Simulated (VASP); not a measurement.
# TiNi: accuracy against cost in the PAW data sets and SCF threshold

How sensitive are energy and pressure of TiNi to the PAW data sets and SCF threshold? The series runs use LDA. The PAW data sets tried: minimal 64: Ti Ni; recommended 64: Ti_sv Ni; recommended 54: Ti_sv Ni; materialsproject 64: Ti_pv Ni_pv; semicore 64: Ti_sv Ni_pv; gw 64: Ti_sv_GW Ni_sv_GW. The SCF threshold tried: EDIFF = 0.01; EDIFF = 0.001; EDIFF = 1E-04; EDIFF = 1E-05; EDIFF = 1E-06; EDIFF = 1E-08. The start is a computed cell from the Materials Project.

Calculated with VASP 6.6.1; LDA, spin-polarised from a ferromagnetic start; plane waves and PAW (Ti, Ni), in the first sound run; inputs show where later runs differ.

### 1. The starting structure

It takes space group Pm-3m (No. 221, cubic). The conventional cell has a = 2.988 Å, b = 2.988 Å, c = 2.988 Å, α = 90.00°, β = 90.00°, γ = 90.00°. Nearest to Ti lie 8 Ni at 2.59 Å. Nearest to Ni lie 8 Ti at 2.59 Å. Farther neighbours are not listed.

### 2. PAW data sets: minimal 64: Ti Ni

Data sets differ in which electrons are valence and how hard the partial waves are. LDA, the lowest rung, knows the local density alone.

The input, INCAR:

```
SYSTEM = TiNi
PREC = Accurate
ENCUT = 400
EDIFF = 1E-06
NELM = 100
ISMEAR = -1
SIGMA = 0.05
LREAL = .FALSE.
ALGO = Normal
GGA = CA
NBANDS = 14
ISPIN = 2
MAGMOM = 1 1
LMAXMIX = 4
LORBIT = 11
LWAVE = .FALSE.
LCHARG = .FALSE.
KPAR = 2
ISIF = 2
```

The input, POSCAR:

```
TiNi
1.0
    2.9880661300      0.0000000000      0.0000000000
    0.0000000000      2.9880661300      0.0000000000
    0.0000000000      0.0000000000      2.9880661300
Ti Ni
1 1
Direct
    0.5000000000      0.5000000000      0.5000000000
    0.0000000000      0.0000000000      0.0000000000
```

The input, KPOINTS:

```
Automatic mesh
0
Gamma
8 8 8
0 0 0
```

The projector-augmented-wave data sets are Ti and Ni (PBE family, release 64).

Started as:

```sh
> mpirun -np 2 vasp_std
```

Output:

```text
[banner, memory and clock lines left out]
running    2 mpi-ranks, on    1 nodes
 distrk:  each k-point on    1 cores,    2 groups
 distr:  one band on    1 cores,    1 groups

 POSCAR found type information on POSCAR TiNi
 POSCAR found :  2 types and       2 ions
|                                                                             |
|               ----> ADVICE to this user running VASP <----                  |
|                                                                             |
|     You enforced a specific xc type in the INCAR file but a different       |
|     [... a line on the potential file left out ...]
|     I HOPE YOU KNOW WHAT YOU ARE DOING!                                     |
|                                                                             |

 LDA part: xc-table for (Slater(with rela. corr.)+CA(PZ))
 , standard interpolation
 POSCAR, INCAR and KPOINTS ok, starting setup
 FFT: planning ... GRIDC
 FFT: planning ... GRID_SOFT
 FFT: planning ... GRID
 WAVECAR not read
 entering main loop
       N       E                     dE             d eps       ncg     rms          rms(c)
DAV:   1     0.438149527120E+02    0.43815E+02   -0.48169E+03  2000   0.888E+02
DAV:   2    -0.170853178370E+02   -0.60900E+02   -0.56006E+02  1996   0.177E+02
DAV:   3    -0.183177256572E+02   -0.12324E+01   -0.12197E+01  2224   0.340E+01
DAV:   4    -0.183284519070E+02   -0.10726E-01   -0.10724E-01  2452   0.281E+00
DAV:   5    -0.183286305439E+02   -0.17864E-03   -0.17864E-03  2298   0.301E-01    0.180E+01
DAV:   6    -0.175580343202E+02    0.77060E+00   -0.20449E+01  2206   0.714E+01    0.117E+01
DAV:   7    -0.167317375833E+02    0.82630E+00   -0.16856E+01  2308   0.588E+01    0.117E+01
DAV:   8    -0.159339476864E+02    0.79779E+00   -0.61139E+00  2318   0.362E+01    0.303E+00
DAV:   9    -0.158439805578E+02    0.89967E-01   -0.26561E-01  2500   0.739E+00    0.832E-01
DAV:  10    -0.158372620276E+02    0.67185E-02   -0.15963E-02  2536   0.137E+00    0.496E-01
DAV:  11    -0.158348685477E+02    0.23935E-02   -0.14937E-03  2104   0.391E-01    0.220E-01
DAV:  12    -0.158346196196E+02    0.24893E-03   -0.14836E-04  2456   0.121E-01    0.988E-02
DAV:  13    -0.158345990228E+02    0.20597E-04   -0.76099E-05  2620   0.117E-01    0.321E-02
DAV:  14    -0.158346042562E+02   -0.52334E-05   -0.82727E-06  2102   0.347E-02    0.917E-03
DAV:  15    -0.158346041303E+02    0.12593E-06   -0.75391E-07   980   0.107E-02
   1 F= -.15834604E+02 E0= -.15823223E+02  d E =-.227615E-01  mag=     0.0001
```

It took 5.4 s on 2 MPI ranks of AMD EPYC 9R45, shared host; peak memory 0.22 GiB; 9.8 s of CPU time.

The logs omit lines about the potential files and the build; timing stands in the text.

OUTCAR, selected parts (step 2):

```text
ion  position               nearest neighbor table
   1  0.500  0.500  0.500-   2 2.59   2 2.59   2 2.59   2 2.59   2 2.59   2 2.59   2 2.59   2 2.59

  LATTYP: Found a simple cubic cell.
 ALAT       =     2.9880661300

 Subroutine GETGRP returns: Found 48 space group operations
 (whereof 48 operations were pure point group operations)

The static configuration has the point symmetry O_h .

 Found     35 irreducible k-points:

   k-points           NKPTS =     35   k-points in BZ     NKDIM =     35   number of bands    NBANDS=     14

   dimension x,y,z NGX =    20 NGY =   20 NGZ =   20
   dimension x,y,z NGXF=    40 NGYF=   40 NGZF=   40

   ENCUT  =  400.0 eV  29.40 Ry    5.42 a.u.   4.87  4.87  4.87*2*pi/ulx,y,z

   NELECT =      14.0000    total number of electrons

 k-points in reciprocal lattice and weights: Automatic mesh
   0.00000000  0.00000000  0.00000000       0.002
   0.12500000  0.00000000  0.00000000       0.012
   0.25000000  0.00000000  0.00000000       0.012
   0.37500000  0.00000000  0.00000000       0.012
   0.50000000  0.00000000  0.00000000       0.006
   0.12500000  0.12500000  0.00000000       0.023
   0.25000000  0.12500000  0.00000000       0.047
   0.37500000  0.12500000  0.00000000       0.047
   0.50000000  0.12500000  0.00000000       0.023
[...]
0.50000000  0.50000000  0.37500000       0.012
   0.50000000  0.50000000  0.50000000       0.002

 average (electrostatic) potential at core
       1 -23.6250       2 -85.1632

 E-fermi :   5.7744

 spin component 1
 k-point     1 :       0.0000    0.0000    0.0000
  band No.  band energies     occupation
    ...
      2       1.9479      1.00000
      3       1.9479      1.00000
      4       3.8348      1.00000
      5       3.8348      1.00000
      6       3.8348      1.00000
      7       6.2559      0.00007
      8       6.2559      0.00007
      9       8.3826      0.00000
     10       8.3826      0.00000
     11       8.3826      0.00000
    ...

 k-point     2 :       0.1250    0.0000    0.0000
  band No.  band energies     occupation
    ...
      2       2.0712      1.00000
      3       2.0715      1.00000
      4       3.8162      1.00000
      5       3.8162      1.00000
      6       3.8781      1.00000
      7       6.1292      0.00083
      8       6.3015      0.00003
      9       8.0094      0.00000
     10       8.0094      0.00000
     11       8.3320      0.00000
    ...

 k-point     3 :       0.2500    0.0000    0.0000
  band No.  band energies     occupation
    ...
      2       2.3412      1.00000
      3       2.4114      1.00000
      4       3.7779      1.00000
      5       3.7779      1.00000
      6       3.9875      1.00000
      7       5.7780      0.48234
      8       6.2755      0.00004
      9       7.2730      0.00000
     10       7.2730      0.00000
     11       8.2053      0.00000
    ...

 k-point     4 :       0.3750    0.0000    0.0000
  band No.  band energies     occupation
    ...
      4       3.7509      1.00000
      5       3.7509      1.00000
      6       4.1040      1.00000
      7       5.3204      0.99989
      8       5.7469      0.63436
      9       6.6654      0.00000
     10       6.6654      0.00000
     11       8.0713      0.00000
     12       9.8369      0.00000
     13      18.4927      0.00000
    ...

 k-point     5 :       0.5000    0.0000    0.0000
  band No.  band energies     occupation
    ...
      4       3.7437      1.00000
      5       3.7437      1.00000
      6       4.1548      1.00000
      7       5.0676      1.00000
      8       5.2444      0.99998
      9       6.4361      0.00000
     10       6.4361      0.00000
     11       8.0133      0.00000
     12       9.5954      0.00000
     13      20.1679      0.00000
    ...

 k-point     6 :       0.1250    0.1250    0.0000
  band No.  band energies     occupation
    ...
      2       2.1727      1.00000
      3       2.2054      1.00000
      4       3.7275      1.00000
      5       3.7836      1.00000
      6       3.9578      1.00000
      7       6.1283      0.00084
      8       6.2790      0.00004
      9       7.6284      0.00000
     10       7.7302      0.00000
     11       8.3177      0.00000
    ...

  Total       -1.4438994     -1.4438994     -1.4438994     -0.0000000      0.0000000     -0.0000000
  in kB      -86.7115388    -86.7115388    -86.7115388     -0.0000000      0.0000000     -0.0000000
  external PRESSURE =     -86.7115388 kB  Pullay stress =       0.0000000 kB

  energy-cutoff  :      400.00
  volume of cell :       26.68
      direct lattice vectors                 reciprocal lattice vectors
     2.988066130  0.000000000  0.000000000     0.334664615  0.000000000  0.000000000
     0.000000000  2.988066130  0.000000000     0.000000000  0.334664615  0.000000000
     0.000000000  0.000000000  2.988066130     0.000000000  0.000000000  0.334664615

 POSITION                                       TOTAL-FORCE (eV/Angst)
 -----------------------------------------------------------------------------------
      1.49403      1.49403      1.49403         0.000000      0.000000      0.000000
      0.00000      0.00000      0.00000         0.000000      0.000000      0.000000
 -----------------------------------------------------------------------------------
    total drift:                               -0.000000      0.000000     -0.000000

  FREE ENERGIE OF THE ION-ELECTRON SYSTEM (eV)
  ---------------------------------------------------
  free  energy   TOTEN  =       -15.8346041303 eV

  energy  without entropy=      -15.8118426754  energy(sigma->0) =      -15.82322340

 total charge
# of ion       s       p       d       tot
------------------------------------------
    1        0.542   0.703   2.410   3.655
    2        0.590   0.472   8.335   9.396
--------------------------------------------------
tot          1.132   1.175  10.744  13.051

 magnetization (x)
# of ion       s       p       d       tot
------------------------------------------
    1        0.000   0.000   0.000   0.000
    2        0.000   0.000   0.000   0.000
--------------------------------------------------
tot          0.000   0.000   0.000   0.000

[... 6 further parts left out ...]
```

The moments of the start collapse, so the state is non-magnetic; other starts or orders were not tried. The k-mesh is coarse for a metal. The PAW data sets were made with PBE, though LDA sets exist; this is a small mismatch. The data set Ti keeps the semicore shell frozen, which is cheaper and a little less accurate.

This step gave:

| Item | Value |
| --- | --- |
| SCF cycles | 15 |
| electrons | 14 |
| bands | 14 |
| irreducible k-points | 35 |
| symmetry operations | 48 |
| free energy (TOTEN) | -15.83 eV |
| energy at zero smearing | -15.82 eV |
| Fermi energy | 5.774 eV |
| pressure | -8.671 GPa |
| metallic | yes |

The spin moment in the PAW sphere vanishes on all atoms.

The series starts at -7.9116 eV an atom and -8.67 GPa, after 15 cycles in 5.4 s.

### 3. PAW data sets: recommended 64: Ti sv Ni

This step: LDA, spin-polarised from a ferromagnetic start; plane waves and PAW (Ti_sv, Ni) (VASP 6.6.1).

INCAR: that of step 2 with these lines changed.

```diff
@@ -10,3 +10,3 @@
 GGA = CA
-NBANDS = 14
+NBANDS = 18
 ISPIN = 2
```

POSCAR is that of step 2.

KPOINTS is that of step 2.

The projector-augmented-wave data sets are Ti_sv and Ni (PBE family, release 64).

Started as:

```sh
> mpirun -np 2 vasp_std
```

Output:

```text
[banner, memory and clock lines left out]
running    2 mpi-ranks, on    1 nodes
[...]
[... a notice as in an earlier step ...]

 LDA part: xc-table for (Slater(with rela. corr.)+CA(PZ))
 , standard interpolation
 POSCAR, INCAR and KPOINTS ok, starting setup
[...]
entering main loop
       N       E                     dE             d eps       ncg     rms          rms(c)
DAV:   1     0.149769323005E+03    0.14977E+03   -0.94440E+03  2648   0.134E+03
DAV:   2    -0.554355422721E+01   -0.15531E+03   -0.15071E+03  2576   0.325E+02
DAV:   3    -0.179438738742E+02   -0.12400E+02   -0.12200E+02  3936   0.884E+01
DAV:   4    -0.184169092335E+02   -0.47304E+00   -0.46896E+00  3024   0.140E+01
[...]
DAV:  13    -0.158993431705E+02    0.17290E-04   -0.16201E-04  3230   0.122E-01    0.307E-02
DAV:  14    -0.158993349192E+02    0.82513E-05   -0.17441E-05  3224   0.461E-02    0.154E-02
DAV:  15    -0.158993341051E+02    0.81415E-06   -0.72834E-07  1558   0.799E-03
   1 F= -.15899334E+02 E0= -.15888078E+02  d E =-.225128E-01  mag=    -0.0001
```

Wall time 6.8 s (2 MPI ranks); peak memory 0.22 GiB.

From OUTCAR (step 3):

```text
  Total       -1.5235644     -1.5235644     -1.5235644      0.0000000      0.0000000     -0.0000000
  in kB      -91.4957190    -91.4957190    -91.4957190      0.0000000      0.0000000     -0.0000000
  external PRESSURE =     -91.4957190 kB  Pullay stress =       0.0000000 kB

 POSITION                                       TOTAL-FORCE (eV/Angst)
 -----------------------------------------------------------------------------------
      1.49403      1.49403      1.49403         0.000000      0.000000      0.000000
      0.00000      0.00000      0.00000         0.000000      0.000000      0.000000
 -----------------------------------------------------------------------------------
    total drift:                               -0.000000      0.000000      0.000000

  FREE ENERGIE OF THE ION-ELECTRON SYSTEM (eV)
  ---------------------------------------------------
  free  energy   TOTEN  =       -15.8993341051 eV

  energy  without entropy=      -15.8768212657  energy(sigma->0) =      -15.88807769

 magnetization (x)
# of ion       s       p       d       tot
------------------------------------------
    1       -0.000  -0.000   0.000   0.000
    2        0.000   0.000   0.000   0.000
--------------------------------------------------
tot          0.000   0.000   0.000   0.000

[... 1 part as in an earlier step ...]

[... 2 further parts left out ...]
[key lines of the parts left out:]
E-fermi :   9.1944
```

With 22 valence electrons the pressure is -9.15 GPa, -0.48 GPa from the first of the series, after 15 cycles in 6.8 s.

### 4. PAW data sets: recommended 54: Ti sv Ni

INCAR is that of step 3.

POSCAR is that of step 3.

KPOINTS is that of step 3.

PAW data sets: Ti_sv and Ni (PBE family, release 54).

Started as:

```sh
> mpirun -np 2 vasp_std
```

Output:

```text
[... set-up lines as in an earlier step ...]
 entering main loop
       N       E                     dE             d eps       ncg     rms          rms(c)
[... 15 cycles as in an earlier step ...]
   1 F= -.15899334E+02 E0= -.15888078E+02  d E =-.225128E-01  mag=    -0.0001
```

The job ended after 6.8 s (2 MPI ranks; peak memory 0.22 GiB).

From OUTCAR (step 4):

```text
[... 7 parts as in an earlier step ...]

[... 1 further part left out ...]
[key lines of the parts left out:]
E-fermi :   9.1944
```

With 22 valence electrons the pressure is -9.15 GPa, -0.48 GPa from the first of the series, after 15 cycles in 6.8 s.

### 5. PAW data sets: materialsproject 64: Ti pv Ni pv

This step: LDA, spin-polarised from a ferromagnetic start; plane waves and PAW (Ti_pv, Ni_pv) (VASP 6.6.1).

INCAR: that of step 4 with these lines changed.

```diff
@@ -2,3 +2,3 @@
 PREC = Accurate
-ENCUT = 400
+ENCUT = 480
 EDIFF = 1E-06
@@ -10,3 +10,3 @@
 GGA = CA
-NBANDS = 18
+NBANDS = 20
 ISPIN = 2
```

POSCAR is that of step 4.

KPOINTS is that of step 4.

Potentials, in the order of the species: Ti_pv and Ni_pv (PBE family, release 64).

Started as:

```sh
> mpirun -np 2 vasp_std
```

Output:

```text
[... set-up lines as in an earlier step ...]
 entering main loop
       N       E                     dE             d eps       ncg     rms          rms(c)
DAV:   1     0.225299181765E+03    0.22530E+03   -0.15680E+04  3232   0.155E+03
DAV:   2    -0.109310610339E+02   -0.23623E+03   -0.23060E+03  2824   0.449E+02
DAV:   3    -0.184029741268E+02   -0.74719E+01   -0.72699E+01  3052   0.944E+01
DAV:   4    -0.185196669055E+02   -0.11669E+00   -0.11665E+00  2972   0.116E+01
[...]
DAV:  13    -0.159103587208E+02   -0.75667E-05   -0.50790E-05  2872   0.749E-02    0.328E-02
DAV:  14    -0.159103629971E+02   -0.42763E-05   -0.49355E-06  2760   0.244E-02    0.129E-02
DAV:  15    -0.159103630567E+02   -0.59637E-07   -0.62705E-07  1400   0.804E-03
   1 F= -.15910363E+02 E0= -.15899163E+02  d E =-.223999E-01  mag=    -0.0000
```

Run time: 10 s. Hardware: 2 MPI ranks; peak memory 0.25 GiB; 20 s of CPU time.

OUTCAR, selected parts (step 5):

```text
  Total       -1.3914004     -1.3914004     -1.3914004      0.0000000      0.0000000     -0.0000000
  in kB      -83.5587786    -83.5587786    -83.5587786      0.0000000      0.0000000     -0.0000000
  external PRESSURE =     -83.5587786 kB  Pullay stress =       0.0000000 kB

 POSITION                                       TOTAL-FORCE (eV/Angst)
 -----------------------------------------------------------------------------------
      1.49403      1.49403      1.49403         0.000000      0.000000      0.000000
      0.00000      0.00000      0.00000         0.000000      0.000000      0.000000
 -----------------------------------------------------------------------------------
    total drift:                                0.000000      0.000000     -0.000000

  FREE ENERGIE OF THE ION-ELECTRON SYSTEM (eV)
  ---------------------------------------------------
  free  energy   TOTEN  =       -15.9103630567 eV

  energy  without entropy=      -15.8879631951  energy(sigma->0) =      -15.89916313

 magnetization (x)
# of ion       s       p       d       tot
------------------------------------------
    1        0.000  -0.000   0.000   0.000
    2        0.000   0.000   0.000   0.000
--------------------------------------------------
tot          0.000   0.000   0.001   0.001

[... 3 further parts left out ...]
[key lines of the parts left out:]
E-fermi :   6.9905
```

With 26 valence electrons the pressure is -8.36 GPa, +0.32 GPa from the first of the series, after 15 cycles in 10 s.

### 6. PAW data sets: semicore 64: Ti sv Ni pv

This step: LDA, spin-polarised from a ferromagnetic start; plane waves and PAW (Ti_sv, Ni_pv) (VASP 6.6.1).

INCAR: that of step 5 with these lines changed.

```diff
@@ -10,3 +10,3 @@
 GGA = CA
-NBANDS = 20
+NBANDS = 21
 ISPIN = 2
```

POSCAR is that of step 5.

KPOINTS is that of step 5.

Potentials, in the order of the species: Ti_sv and Ni_pv (PBE family, release 64).

Started as:

```sh
> mpirun -np 2 vasp_std
```

Output:

```text
[... set-up lines as in an earlier step ...]
 entering main loop
       N       E                     dE             d eps       ncg     rms          rms(c)
DAV:   1     0.289137063490E+03    0.28914E+03   -0.16336E+04  3180   0.169E+03
DAV:   2     0.483119346411E+00   -0.28865E+03   -0.28075E+03  2955   0.492E+02
DAV:   3    -0.179376791523E+02   -0.18421E+02   -0.18065E+02  5081   0.121E+02
DAV:   4    -0.184572612056E+02   -0.51958E+00   -0.51817E+00  3459   0.147E+01
[...]
DAV:  13    -0.159394314342E+02   -0.31274E-04   -0.16914E-04  3492   0.112E-01    0.245E-02
DAV:  14    -0.159394311649E+02    0.26922E-06   -0.16115E-05  3494   0.310E-02    0.140E-02
DAV:  15    -0.159394304282E+02    0.73677E-06   -0.21450E-06  2464   0.141E-02
   1 F= -.15939430E+02 E0= -.15928272E+02  d E =-.223162E-01  mag=    -0.0005
```

Run time: 11 s. Hardware: 2 MPI ranks; peak memory 0.26 GiB.

Parts of OUTCAR (step 6):

```text
  Total       -1.4924282     -1.4924282     -1.4924282      0.0000000      0.0000000      0.0000000
  in kB      -89.6258752    -89.6258752    -89.6258752      0.0000000      0.0000000      0.0000000
  external PRESSURE =     -89.6258752 kB  Pullay stress =       0.0000000 kB

  FREE ENERGIE OF THE ION-ELECTRON SYSTEM (eV)
  ---------------------------------------------------
  free  energy   TOTEN  =       -15.9394304282 eV

  energy  without entropy=      -15.9171142192  energy(sigma->0) =      -15.92827232

[... 3 parts as in an earlier step ...]

[... 2 further parts left out ...]
[key lines of the parts left out:]
E-fermi :   8.5692
```

With 28 valence electrons the pressure is -8.96 GPa, -0.29 GPa from the first of the series, after 15 cycles in 11 s.

(Part 1 of 2 ends here.)

[Lines on the potential files, build, host, timing and source positions are cut from VASP's logs without a mark.]

[Logs are printed without paths, hosts, clocks, repeated set-up lines and the standing remarks that a program may print on its own settings, such as how far it seeks lower states.]

[Hosts, paths, dates, database ids (printed as entryN), source tags and the programs' standing remarks are cut or masked in the printed files.]

[A measured line is paired with the nearest computed mode of its activity, which favours agreement.]

[In band tables of VASP the shares of atoms and orbitals are scaled to a sum of 1 inside the atoms' spheres.]
